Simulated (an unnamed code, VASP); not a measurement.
# Cross-check of EuO between VASP and the unnamed code

Wanted: the spread between two codes on one cell, functional and k mesh. The cell comes out of the VASP series on this material, whose earlier steps may have relaxed, scaled or displaced it; both programs get it as it stands.

Main program and level: unnamed code; plane waves, with VASP 6.6.1 beside it; relaxation of cell and atoms at PBE and relaxation of cell and atoms at RPBE.

### 1. The structure

Symmetry: Fm-3m, No. 225, cubic system. The conventional cell has a = 5.056 Å, b = 5.056 Å, c = 5.056 Å, α = 90.00°, β = 90.00°, γ = 90.00°. Nearest to Eu lie 6 O at 2.53 Å. O has 6 Eu at 2.53 Å nearest. Farther neighbours and most contacts between anions are not listed.

### 2. The unnamed code: relaxation of cell and atoms, PBE

The unnamed code runs on its default PAW (the set named soft_2) files.

The relaxed volume is the usual yardstick between codes: its relative difference is about their pressure difference at one cell divided by the bulk modulus.

input.yaml

```yaml
crystal:
  lattice:
    - [0.0, 2.5280969199, 2.5280969199]
    - [2.5280969199, 0.0, 2.5280969199]
    - [2.5280969199, 2.5280969199, 0.0]
  atoms:
    - { symbol: Eu, position: [0.0, 0.0, 0.0], spin: 7.0 }
    - { symbol: O, position: [0.5, 0.5, 0.5] }
hamiltonian:
  xc: pbe
  pseudopotentials: { kind: paw }
magnetization:
  spin_polarized: true
kpoints:
  mp_grid: { grid: [16, 16, 16] }
scf:
  occupations: { method: methfessel_paxton, width: 0.15 }
relax:
  f_tol: 0.01
  max_steps: 60
  cell: { stress_tol: 0.05 }
output:
  forces: true
  stress: true
```

Started as:

```console
$ dft run input.yaml --threads 4 --pin off --max-ram 9216MiB --backend cpu --events-out ev --progress --plain --runs-dir out
```

Numbers of over 12 decimals in the logs are rounded to 6 here.

Output:

```text
Engine: dft, x86_64-unknown-linux-gnu
Pseudopotentials: kind: paw
Pseudopotential: Eu, paw, valence charge 17, recommended cutoff 420 eV (normal), Eu.paw
Pseudopotential: O, paw, valence charge 6, recommended cutoff 420 eV (normal), O.paw
Functional definition: PBE
  parameter kappa = 0.804
  parameter beta = 0.066725
  exchange = pbe_x(kappa = kappa, mu = beta*pi^2/3)
  correlation = pbe_c(beta = beta)
Crystal: 2 atoms, lattice volume = 32.316 Å³
Basis set: ecut = 420 eV, 609 PW (Γ), exchange–correlation on 48×48×48 points (8 copies of the dense FFT grid, shifted against one another)
Bands: 19, of which v1, the nominal top of the filled ones, is band 12 counted from 1 (11 counted from 0)
Symmetry: 48 space group operations
Space group: Fm-3m (ITA 225), of the structure as read, at distance tolerance 3.2e-5 Å
Magnetic group: BNS 225.116 (UNI 1618), of the structure as read, at distance tolerance 3.2e-5 Å
k-points: 145 of 4096
Non-local potential: Eu, projectors of the file, l = 0: 3, l = 1: 2, l = 2: 2, l = 3: 3
Non-local potential: O, projectors of the file, l = 0: 2, l = 1: 2, l = 2: 1
PAW form: soft (Blöchl's): semilocal exchange-correlation on the pseudo side does not see the compensation charge
PAW one-centre angular grid: Eu, 590 points (default); XC on 64 Gauss nodes
PAW one-centre angular grid: O, 110 points (default); XC on 64 Gauss nodes
Initial density: superposition of atomic densities (chi_scale 0.1, normalization cell)
Starting moments: Σ|m| = 7 μB on 1 of 2 sites
Initial wavefunctions: pseudopotential atomic-orbital guess
Functional: x = pbe(κ = 0.804, μ = 0.219515), c = pbe(β = 0.066725)
SCF iter   1: F=—  HF=-9337.755769 eV  |F-HF|=—  |Δ(HF+E_count)|=         —  Δρ=6.80e-2 (↑6.39e-2 ↓6.80e-2)  dr2=5.71e0  dr2_m=2.14e-1  M=6.775 μB ∫|m|=6.846 μB  β_m=0.30  ethr=3.10e-3  ⟨swp⟩=5.1  Hψ=22982  notcnv=0
Mixer restart at iter 1: flushing history
preconditioner: auto → Kerker (q_TF=auto, 2.578 Å⁻¹)  [metal: Δε(μ)=0.004 eV  Ē_g=13.613 eV  σ=0.150 eV  W_gap=0.01  n_scr=14 (ndim 8)  ℏωp=29.9 eV  f_vac=0.000  D(μ)=4.24/eV (n_scr^D=58)]
spin=Collinear: Kerker preconditioning applied to the charge; magnetization (m = ρ↑ − ρ↓) channel mixes plain (no charge-response kernel on spin).
SCF iter   2: F=—  HF=-9336.819498 eV  |F-HF|=—  |Δ(HF+E_count)|=   9.36e-1  Δρ=3.42e-2 (↑3.26e-2 ↓3.42e-2)  dr2=1.42e0  dr2_m=1.20e-1  M=6.767 μB ∫|m|=6.873 μB  β_m=0.43  ethr=3.10e-3  ⟨swp⟩=2.2  Hψ=11993  notcnv=0  defer=295
SCF iter   3: F=—  HF=-9336.760906 eV  |F-HF|=—  |Δ(HF+E_count)|=   5.86e-2  Δρ=1.98e-2 (↑1.98e-2 ↓1.44e-2)  dr2=1.66e-1  dr2_m=3.15e-2  M=6.793 μB ∫|m|=6.940 μB  β_m=0.72  ethr=3.10e-3  ⟨swp⟩=2.6  Hψ=10837  notcnv=0  defer=296
SCF iter   4: F=—  HF=-9336.984927 eV  |F-HF|=—  |Δ(HF+E_count)|=         —  Δρ=1.02e-2 (↑1.02e-2 ↓4.09e-3)  dr2=5.38e-2  dr2_m=5.09e-3  M=6.883 μB ∫|m|=7.054 μB  β_m=0.72  ethr=7.21e-4  ⟨swp⟩=3.2  Hψ=11198  notcnv=0  defer=295
Mixer restart at iter 4: flushing history
SCF iter   5: F=—  HF=-9337.016606 eV  |F-HF|=—  |Δ(HF+E_count)|=   3.17e-2  Δρ=4.54e-3 (↑4.54e-3 ↓2.47e-3)  dr2=1.55e-2  dr2_m=6.84e-4  M=6.902 μB ∫|m|=7.077 μB  β_m=0.86  ethr=2.34e-4  ⟨swp⟩=2.4  Hψ=10468  notcnv=0  defer=295
SCF iter   6: F=—  HF=-9337.034493 eV  |F-HF|=—  |Δ(HF+E_count)|=   1.79e-2  Δρ=4.82e-3 (↑4.82e-3 ↓1.49e-3)  dr2=1.10e-2  dr2_m=1.36e-3  M=6.932 μB ∫|m|=7.114 μB  β_m=0.77  ethr=6.76e-5  ⟨swp⟩=2.5  Hψ=10273  notcnv=0  defer=295
SCF iter   7: F=—  HF=-9337.037666 eV  |F-HF|=—  |Δ(HF+E_count)|=   3.17e-3  Δρ=1.35e-3 (↑1.35e-3 ↓8.94e-4)  dr2=7.15e-4  dr2_m=8.99e-5  M=6.943 μB ∫|m|=7.128 μB  β_m=0.72  ethr=4.77e-5  ⟨swp⟩=2.1  Hψ=10419  notcnv=0  defer=295
SCF iter   8: F=—  HF=-9337.037836 eV  |F-HF|=—  |Δ(HF+E_count)|=   1.70e-4  Δρ=4.33e-4 (↑4.33e-4 ↓4.14e-4)  dr2=1.65e-4  dr2_m=6.40e-6  M=6.944 μB ∫|m|=7.130 μB  β_m=0.86  ethr=3.11e-6  ⟨swp⟩=2.0  Hψ=9296  notcnv=0  defer=295
SCF iter   9: F=—  HF=-9337.028260 eV  |F-HF|=—  |Δ(HF+E_count)|=         —  Δρ=1.99e-3 (↑1.99e-3 ↓3.05e-4)  dr2=1.08e-3  dr2_m=3.10e-4  M=6.959 μB ∫|m|=7.151 μB  β_m=0.86  ethr=7.15e-7  ⟨swp⟩=2.4  Hψ=8574  notcnv=0  defer=295
Mixer restart at iter 9: flushing history
iteration 9: the input's own smearing fills from here on; a Gaussian of 0.15 eV has filled iterations ahead of it
SCF iter  10: F=—  HF=-9337.029038 eV  |F-HF|=—  |Δ(HF+E_count)|=   7.78e-4  S|Δr|=    0.00e0  Δρ=3.98e-3 (↑3.98e-3 ↓4.63e-4)  dr2=3.91e-3  dr2_m=1.18e-3  M=6.950 μB ∫|m|=7.142 μB  β_m=0.48  ethr=7.15e-7  ⟨swp⟩=2.9  Hψ=10808  notcnv=0  defer=295  recentre
SCF iter  11: F=—  HF=-9337.028195 eV  |F-HF|=—  |Δ(HF+E_count)|=   8.43e-4  S|Δr|=    0.00e0  Δρ=9.18e-4 (↑9.18e-4 ↓2.05e-4)  dr2=2.50e-4  dr2_m=6.78e-5  M=6.958 μB ∫|m|=7.152 μB  β_m=0.58  ethr=7.15e-7  ⟨swp⟩=2.2  Hψ=10249  notcnv=0  defer=293
SCF iter  12: F=—  HF=-9337.028187 eV  |F-HF|=—  |Δ(HF+E_count)|=   7.36e-6  S|Δr|=    0.00e0  Δρ=1.33e-4 (↑1.33e-4 ↓6.92e-5)  dr2=3.63e-6  dr2_m=2.15e-6  M=6.958 μB ∫|m|=7.153 μB  β_m=0.67  ethr=7.15e-7  ⟨swp⟩=2.1  Hψ=7175  notcnv=0  defer=293
SCF iter  13: F=—  HF=-9337.026318 eV  |F-HF|=—  |Δ(HF+E_count)|=   1.87e-3  S|Δr|=    0.00e0  Δρ=1.03e-4 (↑1.03e-4 ↓7.20e-5)  dr2=3.27e-6  dr2_m=1.22e-6  M=6.958 μB ∫|m|=7.153 μB  β_m=0.83  ethr=1.58e-8  ⟨swp⟩=2.2  Hψ=8530  notcnv=0  defer=291
SCF iter  14: F=—  HF=-9337.026320 eV  |F-HF|=—  |Δ(HF+E_count)|=   1.28e-6  S|Δr|=    0.00e0  Δρ=2.13e-5 (↑2.13e-5 ↓8.81e-6)  dr2=4.05e-8  dr2_m=5.56e-8  M=6.958 μB ∫|m|=7.154 μB  β_m=0.82  ethr=4.35e-10  ⟨swp⟩=4.2  Hψ=23344  notcnv=0
SCF iter  15: F=-9337.026320 eV  HF=-9337.026320 eV  |F-HF|=6.60e-8  |Δ(HF+E_count)|=   7.58e-8  S|Δr|=    0.00e0  Δρ=2.13e-5 (↑2.13e-5 ↓3.96e-6)  dr2=9.30e-8  dr2_m=3.77e-8  M=6.958 μB ∫|m|=7.154 μB  ethr=1.76e-10  ⟨swp⟩=4.1  Hψ=15914  notcnv=0
SCF 1 converged in 15 iterations: F = -9337.026320 eV  dr2 = 9.30e-8
  greatest PAW one-centre occupation: 1.000 electrons in one spin orbital (limit 2), on the Eu atom at site 0 (counted from 0), in its partial waves of l = 0
relax step   1: F+E_penalty+E_count = -9337.02631971 eV  Δ(F+E_penalty+E_count) = +0.000e0 eV  max|allowed force component| = 5.916e-30 eV/Å  Δτ_max = 0.0000 Å  P = +0.241 GPa  Ω = 32.316 Å³  (15 SCF iters, dr2 threshold 1.00e-7 eV, accepted)
[...]
relax step   2: F+E_penalty+E_count = -9337.02594555 eV  Δ(F+E_penalty+E_count) = +3.742e-4 eV  max|allowed force component| = 5.312e-29 eV/Å  Δτ_max = 0.0000 Å  P = -0.199 GPa  Ω = 32.455 Å³  energy of the carried Pulay correction = -3.915e-4 eV  (6 SCF iters, dr2 threshold 1.46e-7 eV, accepted)
[...]
relax step   3: F+E_penalty+E_count = -9337.02616218 eV  Δ(F+E_penalty+E_count) = -2.166e-4 eV  max|allowed force component| = 9.335e-30 eV/Å  Δτ_max = 0.0000 Å  P = -0.001 GPa  Ω = 32.392 Å³  energy of the carried Pulay correction = -2.142e-4 eV  (6 SCF iters, dr2 threshold 9.93e-8 eV, accepted)
[...]
relax step   4: F+E_penalty+E_count = -9337.02640638 eV  Δ(F+E_penalty+E_count) = -2.442e-4 eV  max|allowed force component| = 6.820e-30 eV/Å  Δτ_max = 0.0000 Å  P = +0.009 GPa  Ω = 32.392 Å³  stress off target by 9.02e-3 GPa  SCF on the basis re-selected at this cell (its energy is not comparable with the rows above)  (6 SCF iters)
basis re-selected at this cell: Δ(F+E_penalty+E_count) = -2.442e-4 eV, ΔP = +0.010 GPa vs the last step (what re-selecting the basis moved, of the pressure what is left beyond the Pulay correction that the steps carried, after the strain that the cell walked since its last selection, with what the two solves' SCF thresholds leave and, on support functions, any second-order correction that the steps lacked; it is no m [...]
SCF converged after 6 iterations
Stability not checked: this state was not tested for a lower state beside it, because cold or Methfessel-Paxton smearing, or corrected tetrahedra, fill the levels in a way that the test cannot read (fill_not_monotonic; see scf.lower_state_search)
Magnetization: 6.9594 μB (14.9797 up, 8.0203 down)
Absolute magnetization: 7.1556 μB (∫|ρ↑−ρ↓|, with the PAW one-centre terms)
Spin contamination: 0.0159 ħ² per cell (⟨S²⟩ above its minimum at these occupations)
Per-site moments (μB) at R_I (Å): [(6.583810, 1.043659), (-0.080934, 1.043659)]
Free energy (F): -9337.026406 eV
Harris-Foulkes:  -9337.026406 eV  (|F-HF|=7.28e-12)
Internal energy: -9337.040373 eV  (E = F + TS)
E sigma→0 (E₀):  -9337.029898 eV
Entropy (-TS):   0.013966 eV (6.983 meV/atom)
Fermi energy:    14.836009 eV
Step filling:    the computed levels leave a gap of 0.0000 eV = 0.0 smearing widths at the electron count; against every level under it full and every level over it empty, smearing changes F+E_penalty+E_count by +3.114 meV and its σ→0 estimate by -0.378 meV
--- Per-component energies (eV) ---
  E_band       = 79.459315
  E_kinetic    = 533.481513
  E_local      = -1887.246353  (includes V_loc(G=0)·N_el)
  E_nonlocal   = 512.471502
  E_hartree    = 737.226550
  E_xc         = -255.439018
  E_vxc        = -302.816791  (∫ρ·V_xc dr)
  E_paw        = -6541.081124  (= ΣΔE_a)
  E_vpaw       = -250.885956  (= ΣTr[D̂ρ^β])
  E_aug_tail   = 0.002427  (compensation charges beyond the density's cutoff)
  E_ewald      = -2436.455870
  E_smearing   = 0.013966  (= −TS)
  E_closure    = 0.000000  (closes the sum)
  Σ components = -9337.026406   (vs F -9337.026406, Δ=0.00e0)
--- Forces (eV/Å), atoms counted from 1 ---
  atom   1  Eu     0.00000000    -0.00000000     0.00000000
  atom   2  O      0.00000000    -0.00000000     0.00000000
  max |Σ_I F_I| component: 1.37e-29 eV/Å
--- Stress (GPa, compression-positive) ---
        0.009018      -0.000000      -0.000000
       -0.000000       0.009018      -0.000000
       -0.000000      -0.000000       0.009018
  P = ⅓ Tr σ = 0.0090 GPa (0.090 kbar)
--- Relaxed structure (3 steps of the walk, 3 accepted, 1 SCFs on fresh bases) ---
  F+E_penalty+E_count = -9337.02640638 eV   max|allowed force component| = 6.820e-30 eV/Å   (the final SCF, on the basis selected at the relaxed cell)
  cell:  # Å, volume = 32.3918 Å³
    - [0, 2.530083, 2.530083]
    - [2.530083, 0, 2.530083]
    - [2.530083, 2.530083, 0]
  atoms:
    - { symbol: Eu, position: [0, 0, 0] }
    - { symbol: O, position: [0.5, 0.5, 0.5] }
```

The job ended after 8.4 s (4 threads of AMD EPYC 7B13 (Zen 3), shared host; peak memory 0.5 GiB).

[end of part 1 of 2]

[Lines on the potential files, build, host, timing and source positions are cut from VASP's logs without a mark.]

[Logs are printed without paths, hosts, clocks, repeated set-up lines and the standing remarks that a program may print on its own settings, such as how far it seeks lower states.]

[Hosts, paths, dates, database ids (printed as entryN), source tags and the programs' standing remarks are cut or masked in the printed files.]
